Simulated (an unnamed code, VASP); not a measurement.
# Gd2SO2: VASP beside the unnamed code

One calculation is typed for both programs; each brings its own data sets. How far apart do they land? The cell is taken from a series of runs on this material, whose earlier steps may have relaxed, scaled, displaced or heated it; both programs get it as it stands.

Method: plane waves, with VASP 6.6.1 beside it; B3LYP, in the unnamed code.

**1. The structure**

It takes space group P-3m1 (No. 164, trigonal). Conventional cell: a = 3.851 Å, b = 3.851 Å, c = 6.664 Å, α = 90.00°, β = 90.00°, γ = 120.00°. Gd has 4 O at 2.30 to 2.31 Å and 3 S at 2.91 Å nearest. Nearest to S lie 6 Gd at 2.91 Å. Nearest to O lie 4 Gd at 2.30 to 2.31 Å. Farther neighbours and most contacts between anions are not listed.

**2. The unnamed code: single point, B3LYP**

The unnamed code runs on its default PAW (the set named soft_2) files.

With cell and atoms fixed, the geometry can't cause a difference; cores, projectors, grids and the points listed under the comparison can.

File input.yaml:

```yaml
crystal:
  lattice:
    - [3.851, 0.0, 0.0]
    - [-1.9255, 3.33506383, 0.0]
    - [0.0, 0.0, 6.664]
  atoms:
    - { symbol: Gd, position: [0.3333333333, 0.6666666667, 0.7182011691], spin: 6.8 }
    - { symbol: Gd, position: [0.6666666667, 0.3333333333, 0.2817988309], spin: 6.8 }
    - { symbol: S, position: [0.0, 0.0, 0.0] }
    - { symbol: O, position: [0.6666666667, 0.3333333333, 0.6289863561] }
    - { symbol: O, position: [0.3333333333, 0.6666666667, 0.3710136439] }
magnetization:
  spin_polarized: true
kpoints:
  mp_grid: { grid: [4, 4, 2] }
scf:
  lower_state_search: "off"
  occupations: { method: fermi_dirac, width: 0.02 }
hamiltonian:
  xc: b3lyp
output:
  efg:
    contact_densities: true
    quadrupole_moments_barn: { Gd: 1.27, S: -0.0694, O: -0.02558 }
  forces: false
```

Command:

```sh
$ dft run input.yaml --threads 4 --pin off --max-ram 8192MiB --backend cpu --events-out ev --progress --plain --runs-dir out
```

Numbers of over 12 decimals in the logs are rounded to 6 here.

The program printed:

```text
Gd: output.efg is read without spin–orbit coupling, which moves field gradients at and beside such atoms by some per cent and up to a factor of two; PAW files take it under magnetization.noncollinear and magnetization.spin_orbit
Engine: dft, aarch64-unknown-linux-gnu
Pseudopotentials: kind: paw
Pseudopotential: Gd, paw, valence charge 18, recommended cutoff 420 eV (normal), Gd.paw
Pseudopotential: S, paw, valence charge 6, recommended cutoff 420 eV (normal), S.paw
Pseudopotential: O, paw, valence charge 6, recommended cutoff 420 eV (normal), O.paw
Functional definition: B3LYP
  parameter a0 = 0.2
  parameter ax = 0.72
  parameter ac = 0.81
  exchange = (1 - a0 - ax)*slater_x + ax*b88_x + a0*exact_x
  correlation = (1 - ac)*vwn_rpa_c + ac*lyp_c
Crystal: 5 atoms, lattice volume = 85.588 Å³
Basis set: ecut = 420 eV, 1655 PW (Γ), exchange–correlation on 54×54×90 points (8 copies of the dense FFT grid, shifted against one another)
Bands: 41, of which v1, the nominal top of the filled ones, is band 27 counted from 1 (26 counted from 0)
Symmetry: 12 space group operations
Space group: P-3m1 (ITA 164), of the structure as read, at distance tolerance 4.4e-5 Å
Magnetic group: BNS 164.85 (UNI 1315), of the structure as read, at distance tolerance 4.4e-5 Å
k-points: 8 of 32
Non-local potential: Gd, projectors of the file, l = 0: 3, l = 1: 2, l = 2: 2, l = 3: 3
Non-local potential: S, projectors of the file, l = 0: 2, l = 1: 2, l = 2: 2
Non-local potential: O, projectors of the file, l = 0: 2, l = 1: 2, l = 2: 1
PAW form: soft (Blöchl's): semilocal exchange-correlation on the pseudo side does not see the compensation charge
PAW frozen core: Gd, regenerated for the run's functional, and the local potential with it (the file was generated under x = pbe(κ = 0.804, μ = 0.219515), c = pbe(β = 0.066725))
PAW frozen core: S, regenerated for the run's functional, and the local potential with it (the file was generated under x = pbe(κ = 0.804, μ = 0.219515), c = pbe(β = 0.066725))
PAW frozen core: O, regenerated for the run's functional, and the local potential with it (the file was generated under x = pbe(κ = 0.804, μ = 0.219515), c = pbe(β = 0.066725))
PAW one-centre angular grid: Gd, 590 points (default); XC on 64 Gauss nodes
PAW one-centre angular grid: S, 110 points (default); XC on 64 Gauss nodes
PAW one-centre angular grid: O, 110 points (default); XC on 64 Gauss nodes
Initial density: superposition of atomic densities (chi_scale 0.1, normalization cell, long waves kept (reshape's long-wave potential 0.27 eV rms))
Starting moments: Σ|m| = 13.6 μB on 2 of 5 sites
Initial wavefunctions: pseudopotential atomic-orbital guess
Functional: x = 0.1 slater + 0.9 b88, c = 0.19 vwn_rpa + 0.81 lyp, warm-up for x = 0.08 slater + 0.72 b88 + 0.2 exact, c = 0.19 vwn_rpa + 0.81 lyp
iter 1 solved again at ethr=1.70e-2 eV; its pass at ethr=1.00e-1 eV (dr2=9.16e0 eV) is discarded
SCF iter   1: F=—  HF=-20741.807406 eV  |F-HF|=—  |Δ(HF+E_count)|=         —  Δρ=2.29e-1 (↑2.29e-1 ↓2.17e-1)  dr2=9.15e0  dr2_m=3.78e1  M=13.999 μB ∫|m|=14.000 μB  β_m=1.00  ethr=1.70e-2  ⟨swp⟩=2.8  Hψ=3004  notcnv=0
preconditioner: auto → none  [insulator: Δε(μ)=0.239 eV  Ē_g=11.085 eV  σ=0.020 eV  W_gap=0.99  n_scr=22 (ndim 8)  ℏωp=28.4 eV  f_vac=0.000  D(μ)=0.03/eV (n_scr^D=0)]
SCF iter   2: F=—  HF=-20735.476163 eV  |F-HF|=—  |Δ(HF+E_count)|=    6.33e0  Δρ=6.07e-2 (↑2.77e-2 ↓6.07e-2)  dr2=3.20e0  dr2_m=9.87e-1  M=14.000 μB ∫|m|=14.000 μB  β_m=1.00  ethr=1.69e-2  ⟨swp⟩=4.7  Hψ=1829  notcnv=0  defer=2
SCF iter   3: F=—  HF=-20739.296441 eV  |F-HF|=—  |Δ(HF+E_count)|=    3.82e0  Δρ=1.38e-2 (↑1.38e-2 ↓1.13e-2)  dr2=3.40e-1  dr2_m=2.41e-3  M=14.000 μB ∫|m|=14.000 μB  β_m=0.30  ethr=5.93e-3  ⟨swp⟩=3.1  Hψ=1525  notcnv=0  defer=1
SCF iter   4: F=—  HF=-20743.213926 eV  |F-HF|=—  |Δ(HF+E_count)|=    3.92e0  Δρ=7.75e-3 (↑7.08e-3 ↓7.75e-3)  dr2=1.11e-1  dr2_m=1.71e-3  M=14.000 μB ∫|m|=14.000 μB  β_m=1.00  ethr=6.30e-4  ⟨swp⟩=4.9  Hψ=1946  notcnv=0  defer=2
SCF iter   5: F=—  HF=-20744.947814 eV  |F-HF|=—  |Δ(HF+E_count)|=    1.73e0  Δρ=3.20e-3 (↑9.74e-4 ↓3.20e-3)  dr2=1.50e-2  dr2_m=1.54e-3  M=14.000 μB ∫|m|=14.000 μB  β_m=1.00  ethr=2.05e-4  ⟨swp⟩=4.3  Hψ=2000  notcnv=0  defer=1
iter 6 solved again at ethr=2.75e-6 eV; its pass at ethr=2.78e-5 eV (dr2=1.49e-3 eV) is discarded
SCF iter   6: F=—  HF=-20745.753552 eV  |F-HF|=—  |Δ(HF+E_count)|=   8.06e-1  Δρ=1.08e-3 (↑1.08e-3 ↓7.61e-4)  dr2=1.52e-3  dr2_m=2.60e-4  M=14.000 μB ∫|m|=14.000 μB  β_m=0.30  ethr=2.75e-6  ⟨swp⟩=2.2  Hψ=3088  notcnv=0
SCF iter   7: F=—  HF=-20746.185344 eV  |F-HF|=—  |Δ(HF+E_count)|=   4.32e-1  Δρ=9.18e-4 (↑8.13e-4 ↓9.18e-4)  dr2=1.53e-3  dr2_m=3.25e-4  M=14.000 μB ∫|m|=14.000 μB  β_m=1.00  ethr=2.75e-6  ⟨swp⟩=4.3  Hψ=2036  notcnv=0
[...]
Mixer restart at iter 10: flushing history
spin-set hold released at iteration 10 (settled: charge residual and site-moment steps within their bounds): the magnetisation degrees of freedom join the quasi-Newton model from the next iteration; the mixer history was flushed
[...]
SCF 1 stopped early in 13 iterations: F = -20746.600686 eV  dr2 = 6.14e-5
[...]
SCF iter   4: F=—  HF=-20750.328415 eV  |F-HF|=—  |Δ(HF+E_count)|=   1.57e-3  Δρ=9.19e-4 (↑4.35e-4 ↓9.19e-4)  dr2=7.37e-4  dr2_m=2.25e-4  M=14.000 μB ∫|m|=14.103 μB  β_m=0.56  ethr=1.14e-6  ⟨swp⟩=4.2  Hψ=2141  notcnv=0
SCF iter   5: F=—  HF=-20750.328187 eV  |F-HF|=—  |Δ(HF+E_count)|=   2.28e-4  Δρ=2.92e-4 (↑1.73e-4 ↓2.92e-4)  dr2=4.54e-5  dr2_m=3.48e-5  M=14.000 μB ∫|m|=14.106 μB  β_m=0.63  ethr=1.14e-6  ⟨swp⟩=3.3  Hψ=1248  notcnv=0  defer=1
SCF iter   6: F=-20750.328178 eV  HF=-20750.328187 eV  |F-HF|=8.78e-6  |Δ(HF+E_count)|=   5.50e-9  Δρ=1.41e-4 (↑6.12e-5 ↓1.41e-4)  dr2=1.11e-5  dr2_m=6.74e-6  M=14.000 μB ∫|m|=14.107 μB  ethr=7.63e-8  ⟨swp⟩=3.9  Hψ=1350  notcnv=0  defer=1
SCF 2 stopped early in 6 iterations: F = -20750.328178 eV  dr2 = 1.11e-5
  greatest PAW one-centre occupation: 1.000 electrons in one spin orbital (limit 2), on the Gd atom at site 1 (counted from 0), in its partial waves of l = 0
hybrid outer 1: dexx = +5.534e-2 eV, tail = 2.97e-4 eV
Frozen-core exchange: fock
SCF iter   1: F=—  HF=-20750.326648 eV  |F-HF|=—  |Δ(HF+E_count)|=         —  Δρ=7.65e-5 (↑7.65e-5 ↓6.40e-5)  dr2=1.56e-5  dr2_m=7.43e-7  M=14.000 μB ∫|m|=14.107 μB  β_m=0.30  ethr=2.75e-6  ⟨swp⟩=3.8  Hψ=1403  notcnv=0
preconditioner: auto → none  [insulator: Δε(μ)=4.407 eV  Ē_g=15.987 eV  σ=0.020 eV  W_gap=1.00  n_scr=22 (ndim 8)  ℏωp=28.4 eV  f_vac=0.031  D(μ)=0.00/eV (n_scr^D=0)]
SCF iter   2: F=—  HF=-20750.326664 eV  |F-HF|=—  |Δ(HF+E_count)|=   1.61e-5  Δρ=6.04e-5 (↑6.04e-5 ↓5.54e-5)  dr2=1.03e-5  dr2_m=5.12e-7  M=14.000 μB ∫|m|=14.107 μB  β_m=0.60  ethr=2.69e-8  ⟨swp⟩=5.1  Hψ=1769  notcnv=0
SCF iter   3: F=—  HF=-20750.326669 eV  |F-HF|=—  |Δ(HF+E_count)|=   4.35e-6  Δρ=7.09e-5 (↑6.57e-5 ↓7.09e-5)  dr2=1.61e-5  dr2_m=1.66e-8  M=14.000 μB ∫|m|=14.107 μB  β_m=0.50  ethr=1.89e-8  ⟨swp⟩=4.5  Hψ=1520  notcnv=0
SCF iter   4: F=—  HF=-20750.326663 eV  |F-HF|=—  |Δ(HF+E_count)|=   5.71e-6  Δρ=2.70e-5 (↑2.26e-5 ↓2.70e-5)  dr2=2.07e-6  dr2_m=1.41e-8  M=14.000 μB ∫|m|=14.107 μB  β_m=0.68  ethr=1.89e-8  ⟨swp⟩=3.1  Hψ=1228  notcnv=0
iter 5 solved again at ethr=8.23e-11 eV; its pass at ethr=3.76e-9 eV (dr2=4.44e-8 eV) is discarded
SCF iter   5: F=-20750.326662 eV  HF=-20750.326663 eV  |F-HF|=4.13e-8  |Δ(HF+E_count)|=   5.75e-7  Δρ=4.01e-6 (↑3.91e-6 ↓4.01e-6)  dr2=5.17e-8  dr2_m=3.06e-9  M=14.000 μB ∫|m|=14.107 μB  ethr=8.23e-11  ⟨swp⟩=5.1  Hψ=3407  notcnv=0  defer=2
SCF 3 converged in 5 iterations: F = -20750.326662 eV  dr2 = 5.17e-8
hybrid outer 2: dexx = +1.007e-5 eV, tail = 2.88e-7 eV, Δε = 7.13e-3 eV (about 2.94e-4 eV left of the loop's levels)
this state was not tested for a lower state beside it, because the functional holds exact exchange (a hybrid, or Hartree-Fock), whose exchange loop this test does not read (fock_operator); the stability check (scf.self_checks: high) cannot read this state: a pseudopotential is PAW: the check reads norm-conserving sets alone
hybrid SCF converged: 2 outer / 11 inner (+13 warm-up), last move |dexx| = 1.01e-5 eV, tail = 2.88e-7 eV
Magnetization: 14.0000 μB (34.0000 up, 20.0000 down)
Absolute magnetization: 14.1071 μB (∫|ρ↑−ρ↓|, with the PAW one-centre terms)
Spin contamination: 0.0135 ħ² per cell (⟨S²⟩ above its minimum at these occupations)
Per-site moments (μB) at R_I (Å): [(6.858974, 0.949365), (6.858974, 0.949365), (-0.015116, 1.200505), (-0.015842, 0.949365), (-0.015842, 0.949365)]
Free energy (F): -20750.326662 eV
Frozen-core exchange: fock
Harris-Foulkes:  -20750.326662 eV  (|F-HF|=4.13e-8)
Internal energy: -20750.326662 eV  (E = F + TS)
E sigma→0 (E₀):  -20750.326662 eV
Fermi energy:    12.607406 eV
--- Per-component energies (eV) ---
  E_band       = -74.250655
  E_kinetic    = 1269.746076
  E_local      = -5085.669271  (includes V_loc(G=0)·N_el)
  E_nonlocal   = 698.304020
  E_hartree    = 2105.736622
  E_xc         = -584.771481
  E_vxc        = -639.502023  (∫ρ·V_xc dr)
  E_exx        = -152.253987  (= α·E_x^exact, valence–valence)
  E_paw        = -13830.583734  (= ΣΔE_a)
  E_vpaw       = -224.098205  (= ΣTr[D̂ρ^β])
  E_aug_tail   = 0.004976  (compensation charges beyond the density's cutoff)
  E_ewald      = -5171.824551
  E_core_change = 0.984668  (= ΣΔE_core)
  E_smearing   = -0.000000  (= −TS)
  E_closure    = -0.000000  (closes the sum)
  Σ components = -20750.326662   (vs F -20750.326662, Δ=0.00e0)
--- PAW observables at the nuclei: V_zz in 10²¹ V/m², potentials from the cell's mean, atoms counted from 1 ---
  atom   1  Gd V_zz =    +1.618101   η = 0.0000   by run symmetry: allowed   C_q = +49.6894 MHz
            electrostatic potential = -11777.500109 V   contact ρ = 3976660.003946 e/Å³   contact ρ_s (e/Å³): all electrons +3.170377, valence +72.716099
  atom   2  Gd V_zz =    +1.618101   η = 0.0000   by run symmetry: allowed   C_q = +49.6894 MHz
            electrostatic potential = -11777.500109 V   contact ρ = 3976660.003946 e/Å³   contact ρ_s (e/Å³): all electrons +3.170377, valence +72.716099
  atom   3  S  V_zz =    +1.664779   η = 0.0000   by run symmetry: allowed   C_q = -2.7936 MHz
            electrostatic potential = -1640.332142 V   contact ρ = 19743.230819 e/Å³   contact ρ_s (e/Å³): all electrons -0.163049, valence -0.162409
  atom   4  O  V_zz =    -1.421353   η = 0.0000   by run symmetry: allowed   C_q = +0.8791 MHz
            electrostatic potential = -628.895693 V   contact ρ = 2154.004259 e/Å³   contact ρ_s (e/Å³): all electrons -0.180028, valence -0.204811
  atom   5  O  V_zz =    -1.421353   η = 0.0000   by run symmetry: allowed   C_q = +0.8791 MHz
            electrostatic potential = -628.895693 V   contact ρ = 2154.004259 e/Å³   contact ρ_s (e/Å³): all electrons -0.180028, valence -0.204811
--- Band table (eV; the first three rows and the last of 16) ---
  k-point 0 ↑: bands = [... 23 lower, 5.5803, 5.5828, 6.6591, 6.6591, 6.7236, 7.0911, 7.0911, 7.3451, ... 5 higher]
  k-point 1 ↑: bands = [... 23 lower, 5.5827, 5.6194, 6.3227, 6.4438, 6.4438, 7.2529, 7.2529, 8.5283, ... 5 higher]
  k-point 2 ↑: bands = [... 23 lower, 5.5745, 5.5804, 6.1115, 6.8766, 6.9059, 7.3795, 7.7646, 8.1787, ... 5 higher]
  k-point 7 ↓: bands = [... 23 lower, 16.5556, 16.5626, 16.6357, 16.6418, 16.6956, 16.7268, 16.7590, 16.8369, ... 5 higher]
  guard bands above this table: 5 of the run's 41 bands. The solve was not asked for them (output.publish_guard_bands: true or output.eigenvalues: true publishes all)
```

It took 21 s on 4 threads of Arm Neoverse V1, shared host; peak memory 1 GiB.

The column dr2 measures how far the density is from self-consistency, as an energy; F and HF (Harris–Foulkes) agree once it is small.

[end of part 1 of 2]

[Lines on the potential files, build, host, timing and source positions are cut from VASP's logs without a mark.]

[Logs are printed without paths, hosts, clocks, repeated set-up lines and the standing remarks that a program may print on its own settings, such as how far it seeks lower states.]

[Hosts, paths, dates, database ids (printed as entryN), source tags and the programs' standing remarks are cut or masked in the printed files.]

[VASP runs that did not converge can be left out without a line of their own.]
